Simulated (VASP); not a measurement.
# GdCu (Pm-3m) in VASP: a series of runs

GdCu is run at these levels: LDA; tasks: single point.

Everything below comes from runs of VASP 6.6.1. Logs are shortened: lines on timing, memory, paths and dates and some standing lists are left out, and cuts for length are marked.

## 1. The cell of the first run

It takes space group Pm-3m (No. 221, cubic). Conventional cell: a = 3.109 Å, b = 3.109 Å, c = 3.109 Å, α = 90.00°, β = 90.00°, γ = 90.00°. Within 3.6 Å of Gd (site symmetry m-3m) lie 8 Cu at 2.69 Å and 6 Gd at 3.11 Å. Cu (site symmetry m-3m) has 8 Gd at 2.69 Å and 6 Cu at 3.11 Å within 3.6 Å.

## 2. Single point, LDA, collinear spin, ferromagnetic start (15.03 Å³/atom)

INCAR

```
SYSTEM = GdCu
ALGO = Normal
EDIFF = 1E-6
ENCUT = 520
GGA = CA
ISIF = 2
ISMEAR = -1
ISPIN = 2
LASPH = .True.
LCHARG = .False.
LMAXMIX = 6
LORBIT = 11
LREAL = .False.
LWAVE = .False.
MAGMOM = 7 0
NBANDS = 26
NELM = 150
PREC = Accurate
SIGMA = 0.05
```

KPOINTS

```
k-points
0
Gamma
  11 11 11
  0 0 0
```

POSCAR

```
GdCu
1.0
    3.1094398141      0.0000000000      0.0000000000
    0.0000000000      3.1094398141      0.0000000000
    0.0000000000      0.0000000000      3.1094398141
Gd Cu
1 1
Direct
    0.5000000000      0.5000000000      0.5000000000
    0.0000000000      0.0000000000      0.0000000000
```

Potentials or basis: VASP PAW PBE potentials, release 64 (Gd, Cu).

Run with:

```
$ cat potpaw_PBE.64/Gd/POTCAR potpaw_PBE.64/Cu/POTCAR > POTCAR
$ mpirun -np 1 vasp_std > vasp.out
```

OUTCAR:

```text
SYSTEM = GdCu
   EDIFF = 1E-6
   ENCUT = 520
   GGA = CA
   ISIF = 2
   ISMEAR = -1
   ISPIN = 2
   LASPH = .True.
   LORBIT = 11
   LREAL = .False.
   NELM = 150
   PREC = Accurate

 ion  position               nearest neighbor table
   1  0.500  0.500  0.500-   2 2.69   2 2.69   2 2.69   2 2.69   2 2.69   2 2.69   2 2.69   2 2.69

   2  0.000  0.000  0.000-   1 2.69   1 2.69   1 2.69   1 2.69   1 2.69   1 2.69   1 2.69   1 2.69

  LATTYP: Found a simple cubic cell.
 ALAT       =     3.1094398141

  Lattice vectors:

 A1 = (   3.1094398141,   0.0000000000,   0.0000000000)
 A2 = (   0.0000000000,   3.1094398141,   0.0000000000)
 A3 = (   0.0000000000,   0.0000000000,   3.1094398141)

Analysis of symmetry for initial positions (statically):
=====================================================================
 Subroutine PRICEL returns:
 Original cell was already a primitive cell.

 Routine SETGRP: Setting up the symmetry group for a
 simple cubic supercell.

 Subroutine GETGRP returns: Found 48 space group operations
 (whereof 48 operations were pure point group operations)
 out of a pool of 48 trial point group operations.

The static configuration has the point symmetry O_h .

Analysis of symmetry for dynamics (positions and initial velocities):
=====================================================================
 Subroutine PRICEL returns:
 Original cell was already a primitive cell.

 Routine SETGRP: Setting up the symmetry group for a
 simple cubic supercell.

 Subroutine GETGRP returns: Found 48 space group operations
 (whereof 48 operations were pure point group operations)
 out of a pool of 48 trial point group operations.

The dynamic configuration has the point symmetry O_h .

Analysis of structural, dynamic, and magnetic symmetry:
=====================================================================
 Subroutine PRICEL returns:
 Original cell was already a primitive cell.

 Routine SETGRP: Setting up the symmetry group for a
 simple cubic supercell.

 Subroutine GETGRP returns: Found 48 space group operations
 (whereof 48 operations were pure point group operations)
 out of a pool of 48 trial point group operations.

The overall configuration has the point symmetry O_h .

 Subroutine INISYM returns: Found 48 space group operations
 (whereof 48 operations are pure point group operations),
 and found     1 'primitive' translations

----------------------------------------------------------------------------------------

                                     Primitive cell

  volume of cell :      30.0640

  direct lattice vectors                    reciprocal lattice vectors
     3.109439814  0.000000000  0.000000000     0.321601337  0.000000000  0.000000000
     0.000000000  3.109439814  0.000000000     0.000000000  0.321601337  0.000000000
     0.000000000  0.000000000  3.109439814     0.000000000  0.000000000  0.321601337

  length of vectors
     3.109439814  3.109439814  3.109439814     0.321601337  0.321601337  0.321601337

  position of ions in fractional coordinates (direct lattice)
     0.500000000  0.500000000  0.500000000
     0.000000000  0.000000000  0.000000000

  ion indices of the primitive-cell ions
   primitive index   ion index
                 1           1
                 2           2

----------------------------------------------------------------------------------------

 KPOINTS: k-points

Automatic generation of k-mesh.
 Grid dimensions read from file:
 generate k-points for:   11   11   11

 Generating k-lattice:

  Cartesian coordinates                     Fractional coordinates (reciprocal lattice)
     0.029236485  0.000000000  0.000000000     0.090909091  0.000000000  0.000000000
     0.000000000  0.029236485  0.000000000     0.000000000  0.090909091  0.000000000
     0.000000000  0.000000000  0.029236485     0.000000000  0.000000000  0.090909091

  Length of vectors
     0.029236485  0.029236485  0.029236485

  Shift w.r.t. Gamma in fractional coordinates (k-lattice)
     0.000000000  0.000000000  0.000000000

 Subroutine IBZKPT returns following result:
 ===========================================

 Found     56 irreducible k-points:

 Following reciprocal coordinates:
            Coordinates               Weight
  0.000000  0.000000  0.000000      1.000000
  0.090909  0.000000  0.000000      6.000000
  0.181818  0.000000  0.000000      6.000000
  0.272727  0.000000  0.000000      6.000000
  0.363636  0.000000  0.000000      6.000000
  0.454545  0.000000  0.000000      6.000000
[... 16 lines left out ...]
  0.181818  0.090909  0.090909     24.000000
  0.272727  0.090909  0.090909     24.000000
 [... further k-points ...]
   k-points           NKPTS =     56   k-points in BZ     NKDIM =     56   number of bands    NBANDS=     26
   number of dos      NEDOS =    301   number of ions     NIONS =      2
   total plane-waves  NPLWV =  13824
   dimension x,y,z NGX =    24 NGY =   24 NGZ =   24
   dimension x,y,z NGXF=    48 NGYF=   48 NGZF=   48
   ions per type =               1   1
   NGX,Y,Z   is equivalent  to a cutoff of  12.83, 12.83, 12.83 a.u.
   NGXF,Y,Z  is equivalent  to a cutoff of  25.66, 25.66, 25.66 a.u.
 SYSTEM =  GdCu
   PREC   = accura    normal or accurate (medium, high low for compatibility)
   ISTART =      0    job   : 0-new  1-cont  2-samecut
   ICHARG =      2    charge: 1-file 2-atom 10-const
   ISPIN  =      2    spin polarized calculation?
   LNONCOLLINEAR =      F non collinear calculations
   LSORBIT =      F    spin-orbit coupling
   LASPH  =      T    aspherical Exc in radial PAW
   ENCUT  =  520.0 eV  38.22 Ry    6.18 a.u.   5.78  5.78  5.78*2*pi/ulx,y,z
   NELM   =    150;   NELMIN=  2; NELMDL= -5     # of ELM steps
   EDIFF  = 0.1E-05   stopping-criterion for ELM
   LREAL  =      F    real-space projection
   EDIFFG = 0.1E-04   stopping-criterion for IOM
   NSW    =      0    number of steps for IOM
   IBRION =     -1    ionic relax: 0-MD 1-quasi-New 2-CG
   NFREE  =      0    steps in history (QN), initial steepest desc. (CG)
   ISIF   =      2    stress and relaxation
   ISYM   =      2    0-nonsym 1-usesym 2-fastsym
   POTIM  = 0.5000    time-step for ionic-motion
   TEBEG  =    0.0;   TEEND  =   0.0 temperature during run
   PSTRESS=    0.0 pullay stress
   NELECT =      29.0000    total number of electrons
   NUPDOWN=      -1.0000    fix difference up-down
   EMIN   =  10.00;   EMAX   =-10.00  energy-range for DOS
   EFERMI =   0.00;   METHOD = LEGACY
   ISMEAR =    -1;   SIGMA  =   0.05  broadening in eV -4-tet -1-fermi 0-gaus
   EFERMI_NEDOS =   21; number of points for ismear=-14 and -15
   IALGO  =     38    algorithm
   IMIX   =      4    mixing-type and parameters
     AMIX     =   0.40;   BMIX     =  1.00
     AMIX_MAG =   1.60;   BMIX_MAG =  1.00
  volume/ion in A,a.u.               =      15.03       101.44
  Fermi-wavevector in a.u.,A,eV,Ry     =   1.617554  3.056733 35.599366  2.616480
  Thomas-Fermi vector in A             =   2.711960
   LORBIT       =     11    0 simple, 1 ext, 2 COOP (PROOUT), +10 PAW based schemes
   GGA     = CA    functional components
   LHFCALC =     F    Hartree Fock is set to
   AEXX    =    0.0000 exact exchange contribution
   IVDW    =     0    specifies the selected vdW correction
   LEPSILON=     F    determine dielectric tensor
   LRPA    =     F    only Hartree local field effects (RPA)
 spin polarized calculation
  energy-cutoff  :      520.00
  volume of cell :       30.06
 maximum number of plane-waves:       823
 NGX is ok and might be reduce to    24
   NGX = 11   NGY = 11   NGZ = 11

 number of electron      29.0000000 magnetization       7.1191518

 Free energy of the ion-electron system (eV)
  ---------------------------------------------------
  ext. energy  EPLUGINS =         0.00000000
  ---------------------------------------------------
  free energy    TOTEN  =       -15.92821341 eV

  energy without entropy =      -15.91245897  energy(sigma->0) =      -15.92033619

 E-fermi :   6.9618     XC(G=0): -13.2208

 val. band max:        6.9583127006   @ k =   0.3636   0.0909   0.0909
 cond. band min:       6.9670189258   @ k =   0.1818   0.0909   0.0000
 fundamental gap:      0.0087062253
 Fermi energy:         6.9617651208

 spin component 1

 k-point     1 :       0.0000    0.0000    0.0000
  band No.  band energies     occupation
      1     -37.2633      1.00000
      2     -14.3236      1.00000
      3     -14.3236      1.00000
      4     -14.3236      1.00000
      5      -0.5632      1.00000
      6       1.6061      1.00000
[... 18 lines left out ...]
     25      15.5154      0.00000
     26      24.0509      0.00000
[... 644 lines left out ...]
      4     -14.3578      1.00000
      5       1.4080      1.00000
      6       1.9208      1.00000
[... 18 lines left out ...]
     25      19.4201      0.00000
     26      20.3482      0.00000

 [... further k-points ...]

 spin component 2

 k-point     1 :       0.0000    0.0000    0.0000
  band No.  band energies     occupation
      1     -34.4735      1.00000
      2     -12.1943      1.00000
      3     -12.1943      1.00000
      4     -12.1943      1.00000
      5      -0.1412      1.00000
      6       1.7794      1.00000
[... 18 lines left out ...]
     25      16.1873      0.00000
     26      24.4377      0.00000
[... 644 lines left out ...]
      4     -12.2353      1.00000
      5       1.8988      1.00000
      6       2.2005      1.00000
[... 18 lines left out ...]
     25      20.1649      0.00000
     26      20.9439      0.00000

 [... further k-points ...]
[... 5 lines left out ...]
  --------------------------------------------------------------------------------------
  -------------------------------------------------------------------------------------
  Total        6.8837411      6.8837411      6.8837411      0.0000000     -0.0000000     -0.0000000
  in kB      366.8501022    366.8501022    366.8501022      0.0000000     -0.0000000     -0.0000000
  external PRESSURE =     366.8501022 kB  Pullay stress =       0.0000000 kB

 VOLUME and BASIS-vectors are now :
 -----------------------------------------------------------------------------
  energy-cutoff  :      520.00
  volume of cell :       30.06
      direct lattice vectors                 reciprocal lattice vectors
     3.109439814  0.000000000  0.000000000     0.321601337  0.000000000  0.000000000
     0.000000000  3.109439814  0.000000000     0.000000000  0.321601337  0.000000000
     0.000000000  0.000000000  3.109439814     0.000000000  0.000000000  0.321601337

 POSITION                                       TOTAL-FORCE (eV/Angst)
 -----------------------------------------------------------------------------------
      1.55472      1.55472      1.55472         0.000000      0.000000      0.000000
      0.00000      0.00000      0.00000         0.000000      0.000000      0.000000
 -----------------------------------------------------------------------------------
    total drift:                                0.000000     -0.000000     -0.000000

  FREE ENERGIE OF THE ION-ELECTRON SYSTEM (eV)
  ---------------------------------------------------
  free  energy   TOTEN  =       -15.9282134141 eV

  energy  without entropy=      -15.9124589693  energy(sigma->0) =      -15.92033619

 total charge

# of ion       s       p       d       f       tot
--------------------------------------------------
    1        2.089   5.566   0.812   7.049  15.516
    2        0.678   0.443   9.149   0.000  10.271
--------------------------------------------------
tot          2.768   6.009   9.962   7.049  25.787

 magnetization (x)

# of ion       s       p       d       f       tot
--------------------------------------------------
    1        0.010  -0.040   0.142   6.692   6.804
    2       -0.009   0.015   0.029   0.000   0.034
--------------------------------------------------
tot          0.000  -0.025   0.171   6.692   6.839
```

It took 49 s on 1 thread of AMD EPYC 9R45 (Zen 5), shared host; peak memory 0.17 GiB.

What came out:

```
Free energy                                           : -15.9282 eV
Pressure                                              : 36.7 GPa
Net moment                                            : 7.12 μB per cell
Site moments                                          : Gd +6.80; Cu +0.03 μB
Valence electrons inside the program's atomic spheres : Gd 15.52; Cu 10.27
```

Levels at points of the mesh, in eV from the Fermi level:
Spin up:
```csv
k point,band 15,band 16,band 17,band 18,band 19,band 20,band 21,band 22
"(0.00, 0.00, 0.00)",-3.72,-3.72,-3.64,0.05,0.05,6.85,6.85,6.85
```
Spin down:
| k point | band 9 | band 10 | band 11 | band 12 | band 13 | band 14 |
| --- | --- | --- | --- | --- | --- | --- |
| (0.00, 0.00, 0.00) | -3.87 | -3.87 | 0.73 | 0.73 | 0.93 | 0.93 |

Caveat: the cell stands under pressure; the PAW data sets were made with another functional, which shifts forces and pressure a little; spin-orbit coupling is left out, which moves the levels of the heavy elements; semilocal functionals describe open f shells poorly, which spoils levels, moments and volumes. The state reached can hang on the start; a lower one may exist.

## 3. Single point, LDA, collinear spin, ferromagnetic start (16.32 Å³/atom)

This run uses another cell than the first one, of 16.32 Å³/atom.

INCAR

```
SYSTEM = GdCu
PREC     = Accurate       ! precision mode
ENCUT    = 520            ! plane-wave cutoff, eV
EDIFF    = 1E-7           ! SCF threshold, eV
ISMEAR   = -1             ! smearing method
SIGMA    = 0.05           ! smearing width, eV
LREAL    = .False.        ! projectors in reciprocal space
LASPH    = .True.         ! aspherical terms in the spheres
NELM     = 150            ! most SCF steps
ALGO     = Normal         ! electronic algorithm
ISIF     = 2              ! what is computed and relaxed
LWAVE    = .False.        ! write WAVECAR
LCHARG   = .False.        ! write CHGCAR
ISPIN    = 2              ! spin polarisation
MAGMOM   = 7 0            ! initial moments
LORBIT   = 11             ! projections on sites
LMAXMIX  = 6              ! l up to which the mixer works
GGA      = CA             ! functional
NBANDS   = 26             ! bands
```

KPOINTS

```
regular mesh
0
Gamma
  11 11 11
  0 0 0
```

POSCAR

```
GdCu
1.0
    3.1958570058      0.0000000000      0.0000000000
    0.0000000000      3.1958570058      0.0000000000
    0.0000000000      0.0000000000      3.1958570058
Gd Cu
1 1
Direct
    0.5000000000      0.5000000000      0.5000000000
    0.0000000000      0.0000000000      0.0000000000
```

Potentials or basis: VASP PAW PBE potentials, release 64 (Gd, Cu).

Run with:

```
$ cat potpaw_PBE.64/Gd/POTCAR potpaw_PBE.64/Cu/POTCAR > POTCAR
$ mpirun -np 1 vasp_std > vasp.out
```

Run time: 58 s. Hardware: 1 thread of AMD EPYC 9R45 (Zen 5), shared host; peak memory 0.17 GiB.

It converged, with:

- Free energy: -16.3924 eV
- Pressure: 21.7 GPa
- Net moment: 7.11 μB per cell
- Site moments: Gd +6.80; Cu +0.03 μB
- Valence electrons inside the program's atomic spheres: Gd 15.41; Cu 10.18

Levels at points of the mesh, in eV from the Fermi level:
Spin up:
```tsv
k point	band 14	band 15	band 16	band 17	band 18	band 19	band 20	band 21	band 22	band 23
(0.00, 0.00, 0.00)	-3.79	-3.66	-3.66	-3.66	0.09	0.09	6.34	6.34	6.34	7.92
```
Spin down:
```tsv
k point	band 7	band 8	band 9	band 10	band 11	band 12	band 13	band 14	band 15	band 16
(0.00, 0.00, 0.00)	-4.74	-3.62	-3.62	-3.62	0.74	0.74	0.83	0.83	0.83	0.86
```

Caveat: the cell stands under pressure; the PAW data sets were made with another functional, which shifts forces and pressure a little; spin-orbit coupling is left out, which moves the levels of the heavy elements; semilocal functionals describe open f shells poorly, which spoils levels, moments and volumes.

## 4. Single point, LDA, collinear spin, ferromagnetic start (17.61 Å³/atom)

This run uses another cell than the first one, of 17.61 Å³/atom.

INCAR

```
ALGO = Normal
EDIFF = 1E-6
ENCUT = 520
GGA = CA
ISIF = 2
ISMEAR = -1
ISPIN = 2
LASPH = T
LCHARG = F
LMAXMIX = 6
LORBIT = 11
LREAL = F
LWAVE = F
MAGMOM = 7 0
NBANDS = 26
NELM = 150
PREC = Accurate
SIGMA = 0.05
```

KPOINTS

```
k-points
0
Gamma
  11 11 11
```

POSCAR

```
GdCu
1.0
    3.2778375484      0.0000000000      0.0000000000
    0.0000000000      3.2778375484      0.0000000000
    0.0000000000      0.0000000000      3.2778375484
Gd Cu
1 1
Direct
    0.5000000000      0.5000000000      0.5000000000
    0.0000000000      0.0000000000      0.0000000000
```

Run with:

```
$ cat potpaw_PBE.64/Gd/POTCAR potpaw_PBE.64/Cu/POTCAR > POTCAR
$ mpirun -np 1 vasp_std > vasp.out
```

Wall time 55 s (1 thread of AMD EPYC 9R45 (Zen 5), shared host); peak memory 0.18 GiB.

The run converged. Its results:

```yaml
Free_energy: -16.6514 eV
Pressure: 10.9 GPa
Net_moment: 7.10 μB per cell
Site_moments: Gd +6.80; Cu +0.02 μB
Valence_electrons_inside_the_program's_atomic_spheres: Gd 15.34; Cu 10.11
```

Levels at points of the mesh, in eV from the Fermi level:
Spin up:
```csv
k point,band 14,band 15,band 16,band 17,band 18,band 19,band 20,band 21,band 22,band 23
"(0.00, 0.00, 0.00)",-3.94,-3.43,-3.43,-3.43,0.12,0.12,5.88,5.88,5.88,7.39
```
Spin down:
```
           k point  band 9  band 10  band 11  band 12  band 13  band 14
(0.00, 0.00, 0.00)   -3.40    -3.40     0.72     0.72     0.72     0.74
```

Caveat: the cell stands under pressure; the PAW data sets were made with another functional, which shifts forces and pressure a little; spin-orbit coupling is left out, which moves the levels of the heavy elements; semilocal functionals describe open f shells poorly, which spoils levels, moments and volumes.

## 5. Summary

```csv
cell,gap on the mesh (eV),pressure (GPa),moment (μB)
"a = 3.109 Å, 2 atoms",none,36.7,7.12
"a = 3.196 Å, 2 atoms",none,21.7,7.11
"a = 3.278 Å, 2 atoms",none,10.9,7.10
```

Alike in all rows: task single point; level LDA; potentials or basis VASP PAW PBE potentials, release 64 (Gd, Cu); spin collinear, ferromagnetic start; k mesh 11 × 11 × 11; cutoff (eV) 520; smearing fermi-dirac 0.05 eV.

Caveats: the cell stands under pressure; the PAW data sets were made with another functional, which shifts forces and pressure a little; spin-orbit coupling is left out, which moves the levels of the heavy elements; semilocal functionals describe open f shells poorly, which spoils levels, moments and volumes.

Total energies depend on the potentials used, so only differences within one code and one set of settings carry meaning.

The gap in the log of VASP goes by the Fermi energy; the results here count the filled bands.